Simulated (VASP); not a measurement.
# TaRu (P4/mmm) in VASP: notebook

One crystal, TaRu, is run at these levels: PBEsol; tasks: single point, relaxation of cell and atoms.

All numbers are computed with VASP 6.6.1; they aren't measurements. Logs are shortened: lines on timing, memory, paths and dates and some standing lists are left out, and cuts for length are marked.

**1. Starting point**

The structure is tetragonal, space group P4/mmm (No. 123). Conventional cell: a = 3.023 Å, b = 3.023 Å, c = 3.387 Å, α = 90.00°, β = 90.00°, γ = 90.00°. Ta (site symmetry 4/mmm) is surrounded by 8 Ru at 2.73 Å and 4 Ta at 3.02 Å. Around Ru (site symmetry 4/mmm) lie 8 Ta at 2.73 Å and 4 Ru at 3.02 Å.

**2. Single point, PBEsol**

Input file INCAR:

```
ALGO = Normal
EDIFF = 1E-7
ENCUT = 520
GGA = PS
ISIF = 2
ISMEAR = 0
LASPH = T
LCHARG = F
LREAL = F
LWAVE = F
NBANDS = 20
NELM = 100
PREC = Accurate
SIGMA = 0.1
```

Input file KPOINTS:

```
k-points
0
Gamma
  14 14 12
```

Input file POSCAR:

```
TaRu
1.0
    3.0234565511      0.0000000000      0.0000000000
    0.0000000000      3.0234565511      0.0000000000
    0.0000000000      0.0000000000      3.3872292738
Ta Ru
1 1
Direct
    0.5000000000      0.5000000000      0.5000000000
    0.0000000000      0.0000000000      0.0000000000
```

Potentials or basis: VASP PAW PBE potentials, release 64 (Ta_pv, Ru_pv).

Started as:

```
$ cat potpaw_PBE.64/Ta_pv/POTCAR potpaw_PBE.64/Ru_pv/POTCAR > POTCAR
$ mpirun -np 1 vasp_std > vasp.out
```

OUTCAR:

```text
EDIFF = 1E-7
   ENCUT = 520
   GGA = PS
   ISIF = 2
   ISMEAR = 0
   LASPH = T
   LREAL = F
   NELM = 100
   PREC = Accurate

 ion  position               nearest neighbor table
   1  0.500  0.500  0.500-   2 2.73   2 2.73   2 2.73   2 2.73   2 2.73   2 2.73   2 2.73   2 2.73

   2  0.000  0.000  0.000-   1 2.73   1 2.73   1 2.73   1 2.73   1 2.73   1 2.73   1 2.73   1 2.73

  LATTYP: Found a simple tetragonal cell.
 ALAT       =     3.0234565511
 C/A-ratio  =     1.1203168349

  Lattice vectors:

 A1 = (   3.0234565511,   0.0000000000,   0.0000000000)
 A2 = (   0.0000000000,   3.0234565511,   0.0000000000)
 A3 = (   0.0000000000,   0.0000000000,   3.3872292738)

Analysis of symmetry for initial positions (statically):
=====================================================================
 Subroutine PRICEL returns:
 Original cell was already a primitive cell.

 Routine SETGRP: Setting up the symmetry group for a
 simple tetragonal supercell.

 Subroutine GETGRP returns: Found 16 space group operations
 (whereof 16 operations were pure point group operations)
 out of a pool of 16 trial point group operations.

The static configuration has the point symmetry D_4h.

Analysis of symmetry for dynamics (positions and initial velocities):
=====================================================================
 Subroutine PRICEL returns:
 Original cell was already a primitive cell.

 Routine SETGRP: Setting up the symmetry group for a
 simple tetragonal supercell.

 Subroutine GETGRP returns: Found 16 space group operations
 (whereof 16 operations were pure point group operations)
 out of a pool of 16 trial point group operations.

The dynamic configuration has the point symmetry D_4h.

 Subroutine INISYM returns: Found 16 space group operations
 (whereof 16 operations are pure point group operations),
 and found     1 'primitive' translations

----------------------------------------------------------------------------------------

                                     Primitive cell

  volume of cell :      30.9636

  direct lattice vectors                    reciprocal lattice vectors
     3.023456551  0.000000000  0.000000000     0.330747270  0.000000000  0.000000000
     0.000000000  3.023456551  0.000000000     0.000000000  0.330747270  0.000000000
     0.000000000  0.000000000  3.387229274     0.000000000  0.000000000  0.295226546

[... 74 lines left out ...]
   PREC   = accura    normal or accurate (medium, high low for compatibility)
   ISTART =      0    job   : 0-new  1-cont  2-samecut
   ICHARG =      2    charge: 1-file 2-atom 10-const
   ISPIN  =      1    spin polarized calculation?
   LNONCOLLINEAR =      F non collinear calculations
   LSORBIT =      F    spin-orbit coupling
   LASPH  =      T    aspherical Exc in radial PAW
   ENCUT  =  520.0 eV  38.22 Ry    6.18 a.u.   5.62  5.62  6.30*2*pi/ulx,y,z
   NELM   =    100;   NELMIN=  2; NELMDL= -5     # of ELM steps
   EDIFF  = 0.1E-06   stopping-criterion for ELM
   LREAL  =      F    real-space projection
   EDIFFG = 0.1E-05   stopping-criterion for IOM
   NSW    =      0    number of steps for IOM
   IBRION =     -1    ionic relax: 0-MD 1-quasi-New 2-CG
   NFREE  =      0    steps in history (QN), initial steepest desc. (CG)
   ISIF   =      2    stress and relaxation
   ISYM   =      2    0-nonsym 1-usesym 2-fastsym
   POTIM  = 0.5000    time-step for ionic-motion
   TEBEG  =    0.0;   TEEND  =   0.0 temperature during run
   PSTRESS=    0.0 pullay stress
   NELECT =      25.0000    total number of electrons
   NUPDOWN=      -1.0000    fix difference up-down
   EMIN   =  10.00;   EMAX   =-10.00  energy-range for DOS
   EFERMI =   0.00;   METHOD = LEGACY
   ISMEAR =     0;   SIGMA  =   0.10  broadening in eV -4-tet -1-fermi 0-gaus
   EFERMI_NEDOS =   21; number of points for ismear=-14 and -15
   IALGO  =     38    algorithm
   IMIX   =      4    mixing-type and parameters
     AMIX     =   0.40;   BMIX     =  1.00
     AMIX_MAG =   1.60;   BMIX_MAG =  1.00
  volume/ion in A,a.u.               =      15.48       104.48
  Fermi-wavevector in a.u.,A,eV,Ry     =   1.524418  2.880733 31.617914  2.323851
  Thomas-Fermi vector in A             =   2.632728
   LORBIT       =      0    0 simple, 1 ext, 2 COOP (PROOUT), +10 PAW based schemes
   GGA     = PS    functional components
   LHFCALC =     F    Hartree Fock is set to
   AEXX    =    0.0000 exact exchange contribution
   IVDW    =     0    specifies the selected vdW correction
   LEPSILON=     F    determine dielectric tensor
   LRPA    =     F    only Hartree local field effects (RPA)
 non-spin polarized calculation
 Gauss-broadening in eV      SIGMA  =   0.10
  energy-cutoff  :      520.00
  volume of cell :       30.96
 maximum number of plane-waves:       850
 NGX is ok and might be reduce to    24
   NGX = 11   NGY = 11   NGZ = 13

 number of electron      25.0000002 magnetization

 Free energy of the ion-electron system (eV)
  ---------------------------------------------------
  ext. energy  EPLUGINS =         0.00000000
  ---------------------------------------------------
  free energy    TOTEN  =       -23.30505320 eV

  energy without entropy =      -23.29733175  energy(sigma->0) =      -23.30119248

 E-fermi :   9.4141     XC(G=0): -13.5147

 val. band max:        9.4048140316   @ k =   0.1429   0.1429   0.4167
 cond. band min:       9.4250144606   @ k =   0.5000   0.4286   0.1667
 fundamental gap:      0.0202004291
 Fermi energy:         9.4141068820

 k-point     1 :       0.0000    0.0000    0.0000
  band No.  band energies     occupation
      1     -33.4752      2.00000
      2     -33.4216      2.00000
      3     -33.4216      2.00000
      4     -25.3231      2.00000
      5     -25.1676      2.00000
      6     -25.1676      2.00000
[... 541 lines left out ...]
     19      19.9395      0.00000
     20      21.3124      0.00000

 [... further k-points ...]
[... 5 lines left out ...]
  --------------------------------------------------------------------------------------
  -------------------------------------------------------------------------------------
  Total        0.0345473      0.0345473      0.0331754      0.0000000      0.0000000      0.0000000
  in kB        1.7876104      1.7876104      1.7166229      0.0000000      0.0000000      0.0000000
  external PRESSURE =       1.7639479 kB  Pullay stress =       0.0000000 kB

 VOLUME and BASIS-vectors are now :
 -----------------------------------------------------------------------------
  energy-cutoff  :      520.00
  volume of cell :       30.96
      direct lattice vectors                 reciprocal lattice vectors
     3.023456551  0.000000000  0.000000000     0.330747270  0.000000000  0.000000000
     0.000000000  3.023456551  0.000000000     0.000000000  0.330747270  0.000000000
     0.000000000  0.000000000  3.387229274     0.000000000  0.000000000  0.295226546

 POSITION                                       TOTAL-FORCE (eV/Angst)
 -----------------------------------------------------------------------------------
      1.51173      1.51173      1.69361         0.000000      0.000000      0.000000
      0.00000      0.00000      0.00000         0.000000      0.000000      0.000000
 -----------------------------------------------------------------------------------
    total drift:                                0.000000      0.000000     -0.000000

  FREE ENERGIE OF THE ION-ELECTRON SYSTEM (eV)
  ---------------------------------------------------
  free  energy   TOTEN  =       -23.3050531985 eV

  energy  without entropy=      -23.2973317535  energy(sigma->0) =      -23.30119248
```

Wall time 57 s (1 thread of Intel Xeon Platinum 8488C (Sapphire Rapids), shared host); peak memory 0.26 GiB.

What came out:

* Free energy: -23.3051 eV
* Pressure: 0.2 GPa
* Band gap on the k mesh: none (metal or under the smearing width)

Levels at points of the mesh, in eV from the Fermi level:
```csv
k point,band 10,band 11,band 12,band 13,band 14,band 15
"(0.00, 0.00, 0.00)",-2.38,-2.38,-1.43,0.42,1.90,4.50
"(0.50, 0.00, 0.00)",-2.63,-2.09,-1.97,-1.17,-0.73,0.53
"(0.50, 0.50, 0.00)",-4.67,0.37,1.29,1.51,1.51,3.18
"(0.00, 0.00, 0.50)",-2.60,-1.77,-1.77,-0.76,0.04,0.90
"(0.50, 0.00, 0.50)",-3.44,-0.88,0.61,0.67,0.71,1.06
"(0.50, 0.50, 0.50)",-3.30,-2.57,-2.57,-0.33,0.40,3.80
```

Caveat: the PAW data sets were made with another functional, which shifts forces and pressure a little. Spin-orbit coupling is left out, which matters for the levels of Ta.

**3. Relaxation of cell and atoms, PBEsol**

This run uses another cell than the first one, of 15.79 Å³/atom, 1.020 times its volume.

Input file INCAR:

```
SYSTEM = TaRu
  PREC = Accurate
  ENCUT = 600
  EDIFF = 1E-6
  ISMEAR = 0
  SIGMA = 0.1
  LREAL = .False.
  LASPH = .True.
  NELM = 100
  ALGO = Normal
  ISIF = 3
  LWAVE = .False.
  LCHARG = .False.
  GGA = PS
  IBRION = 2
  NSW = 100
  EDIFFG = -0.005
```

Input file KPOINTS:

```
regular mesh
0
Gamma
  14 14 12
  0 0 0
```

Input file POSCAR:

```
TaRu
1.0
    3.0530000000      0.0000000000      0.0000000000
    0.0000000000      3.0530000000      0.0000000000
    0.0000000000      0.0000000000      3.3890000000
Ta Ru
1 1
Direct
    0.5000000000      0.5000000000      0.5000000000
    0.0000000000      0.0000000000      0.0000000000
```

Potentials or basis: VASP PAW PBE potentials, release 64 (Ta_pv, Ru_pv).

Started as:

```
$ cat potpaw_PBE.64/Ta_pv/POTCAR potpaw_PBE.64/Ru_pv/POTCAR > POTCAR
$ mpirun -np 1 vasp_std > vasp.out
```

OUTCAR:

```text
SYSTEM = TaRu
   PREC = Accurate
   ENCUT = 600
   EDIFF = 1E-6
   ISMEAR = 0
   LREAL = .False.
   LASPH = .True.
   NELM = 100
   ISIF = 3
   GGA = PS
   IBRION = 2
   NSW = 100
   EDIFFG = -0.005

 ion  position               nearest neighbor table
   1  0.500  0.500  0.500-   2 2.74   2 2.74   2 2.74   2 2.74   2 2.74   2 2.74   2 2.74   2 2.74

   2  0.000  0.000  0.000-   1 2.74   1 2.74   1 2.74   1 2.74   1 2.74   1 2.74   1 2.74   1 2.74

  LATTYP: Found a simple tetragonal cell.
 ALAT       =     3.0530000000
 C/A-ratio  =     1.1100556829

  Lattice vectors:

 A1 = (   3.0530000000,   0.0000000000,   0.0000000000)
 A2 = (   0.0000000000,   3.0530000000,   0.0000000000)
 A3 = (   0.0000000000,   0.0000000000,   3.3890000000)

Analysis of symmetry for initial positions (statically):
=====================================================================
 Subroutine PRICEL returns:
 Original cell was already a primitive cell.

 Routine SETGRP: Setting up the symmetry group for a
 simple tetragonal supercell.

 Subroutine GETGRP returns: Found 16 space group operations
 (whereof 16 operations were pure point group operations)
 out of a pool of 16 trial point group operations.

The static configuration has the point symmetry D_4h.

[... 165 lines left out ...]

  FORCE on cell =-STRESS in cart. coord.  units (eV):
  Direction    XX          YY          ZZ          XY          YZ          ZX
  --------------------------------------------------------------------------------------
  -------------------------------------------------------------------------------------
  Total       -1.1235605     -1.1235605     -0.7653873      0.0000000      0.0000000      0.0000000
  in kB      -56.9877953    -56.9877953    -38.8209921      0.0000000      0.0000000      0.0000000
  external PRESSURE =     -50.9321942 kB  Pullay stress =       0.0000000 kB
[... 23 lines left out ...]
--------------------------------------- Ionic step        2  -------------------------------------------

 number of electron      24.9999996 magnetization

 E-fermi :  10.1412     XC(G=0): -13.8194

 val. band max:       10.1406217043   @ k =   0.3571   0.0714   0.3333
 cond. band min:      10.1562093325   @ k =   0.3571   0.0714   0.2500
 fundamental gap:      0.0155876282
 Fermi energy:        10.1412225877

 k-point     1 :       0.0000    0.0000    0.0000
  band No.  band energies     occupation
      1     -32.8588      2.00000
      2     -32.7777      2.00000
      3     -32.7777      2.00000
      4     -24.5006      2.00000
      5     -24.3201      2.00000
      6     -24.3201      2.00000
[... 626 lines left out ...]
--------------------------------------- Ionic step        7  -------------------------------------------

 number of electron      25.0000002 magnetization

 Free energy of the ion-electron system (eV)
  ---------------------------------------------------
  ext. energy  EPLUGINS =         0.00000000
  ---------------------------------------------------
  free energy    TOTEN  =       -23.30604577 eV

  energy without entropy =      -23.29830958  energy(sigma->0) =      -23.30217768

 E-fermi :   9.4047     XC(G=0): -13.5108

 val. band max:        9.3944087191   @ k =   0.1429   0.1429   0.4167
 cond. band min:       9.4159879783   @ k =   0.5000   0.4286   0.1667
 fundamental gap:      0.0215792592
 Fermi energy:         9.4046586246

 k-point     1 :       0.0000    0.0000    0.0000
  band No.  band energies     occupation
      1     -33.4828      2.00000
      2     -33.4294      2.00000
      3     -33.4294      2.00000
      4     -25.3329      2.00000
      5     -25.1775      2.00000
      6     -25.1775      2.00000
[... 476 lines left out ...]
  FREE ENERGIE OF THE ION-ELECTRON SYSTEM (eV)
  ---------------------------------------------------
  free  energy   TOTEN  =       -23.3060457740 eV

  energy  without entropy=      -23.2983095770  energy(sigma->0) =      -23.30217768

 reached required accuracy - stopping structural energy minimisation
```

OSZICAR:

```text
N       E                     dE             d eps       ncg     rms          rms(c)
DAV:   1     0.234740902115E+03    0.23474E+03   -0.15989E+04  8064   0.179E+03
DAV:   2    -0.202153097750E+02   -0.25496E+03   -0.25331E+03  9872   0.483E+02
DAV:   3    -0.245710246013E+02   -0.43557E+01   -0.43244E+01  9832   0.663E+01
DAV:   4    -0.246126260177E+02   -0.41601E-01   -0.41502E-01 10072   0.617E+00
[... 55 lines left out ...]
DAV:   1    -0.233060666280E+02   -0.21162E-04   -0.11341E-03  8064   0.311E-01    0.292E-02
DAV:   2    -0.233060504820E+02    0.16146E-04   -0.27376E-05 10056   0.439E-02    0.139E-02
DAV:   3    -0.233060468717E+02    0.36103E-05   -0.21411E-05  9984   0.289E-02    0.874E-03
DAV:   4    -0.233060457873E+02    0.10844E-05   -0.88053E-06  9160   0.184E-02    0.275E-03
DAV:   5    -0.233060457740E+02    0.13350E-07   -0.19636E-07  4064   0.400E-03
   7 F= -.23306046E+02 E0= -.23302178E+02  d E =-.613469E-03
```

CONTCAR:

```text
TaRu
   1.00000000000000
     3.0239641138576139    0.0000000000000000   -0.0000000000000000
    -0.0000000000000000    3.0239641138576139    0.0000000000000000
    -0.0000000000000000    0.0000000000000000    3.3883237955213010
  Ta              Ru
     1     1
Direct
     0.5000000000000000    0.5000000000000000    0.5000000000000000
     1.0000000000000000    0.0000000000000000    0.0000000000000000

  0.00000000E+00  0.00000000E+00  0.00000000E+00
  0.00000000E+00  0.00000000E+00  0.00000000E+00
```

Run time: 3.3 min. Hardware: 1 thread of Intel Xeon Platinum 8488C (Sapphire Rapids), shared host; peak memory 0.29 GiB.

What came out:

| Property | Result |
| --- | --- |
| Free energy | -23.3060 eV |
| Relaxed volume | 15.49 Å³/atom |
| Relaxed cell | a = 3.024 Å, b = 3.024 Å, c = 3.388 Å, α = 90.00°, β = 90.00°, γ = 90.00° |
| Space group after relaxing (to 0.05 Å) | P4/mmm (No. 123) |
| Energy gained by relaxing | 5.5 meV/atom |
| Ionic steps | 7 |
| Pressure after relaxing | 0.0 GPa |
| Band gap on the k mesh | none (metal or under the smearing width) |

The path:
| step | energy change (eV) | largest force (eV/Å) | pressure (GPa) | volume (Å³) |
| --- | --- | --- | --- | --- |
| 1 | 0.0000 | 0.0000 | -5.09 | 31.59 |
| 2 | 0.0711 | 0.0000 | 16.88 | 29.35 |
| 3 | -0.0103 | 0.0000 | 0.00 | 30.98 |
| 4 | -0.0103 | 0.0000 | 0.10 | 30.97 |
| 5 | -0.0109 | 0.0000 | 0.03 | 30.98 |
| 6 | -0.0109 | 0.0000 | 0.02 | 30.98 |
| 7 | -0.0109 | 0.0000 | 0.01 | 30.98 |

Final structure:
```
Ta Ru
1.0
     3.02396    0.00000    0.00000
     0.00000    3.02396    0.00000
     0.00000    0.00000    3.38832
Ta Ru
1 1
Direct
  0.50000 0.50000 0.50000
  0.00000 0.00000 0.00000
```

Levels at points of the mesh, in eV from the Fermi level:
| k point | band 8 | band 9 | band 10 | band 11 | band 12 | band 13 | band 14 | band 15 | band 16 |
| --- | --- | --- | --- | --- | --- | --- | --- | --- | --- |
| (0.00, 0.00, 0.00) | -5.98 | -5.73 | -2.38 | -2.38 | -1.43 | 0.42 | 1.90 | 4.49 | 4.62 |
| (0.50, 0.00, 0.00) | -4.35 | -3.61 | -2.62 | -2.08 | -1.96 | -1.17 | -0.73 | 0.54 | 1.84 |
| (0.50, 0.50, 0.00) | -5.98 | -4.67 | -4.67 | 0.37 | 1.29 | 1.51 | 1.51 | 3.18 | 4.84 |
| (0.00, 0.00, 0.50) | -4.88 | -3.98 | -2.60 | -1.77 | -1.77 | -0.76 | 0.03 | 0.90 | 0.90 |
| (0.50, 0.00, 0.50) | -5.83 | -3.47 | -3.44 | -0.88 | 0.61 | 0.67 | 0.71 | 1.06 | 4.41 |
| (0.50, 0.50, 0.50) | -3.41 | -3.41 | -3.29 | -2.56 | -2.56 | -0.32 | 0.40 | 3.80 | 5.39 |

Caveat: the PAW data sets were made with another functional, which shifts forces and pressure a little. Spin-orbit coupling is left out, which matters for the levels of Ta.
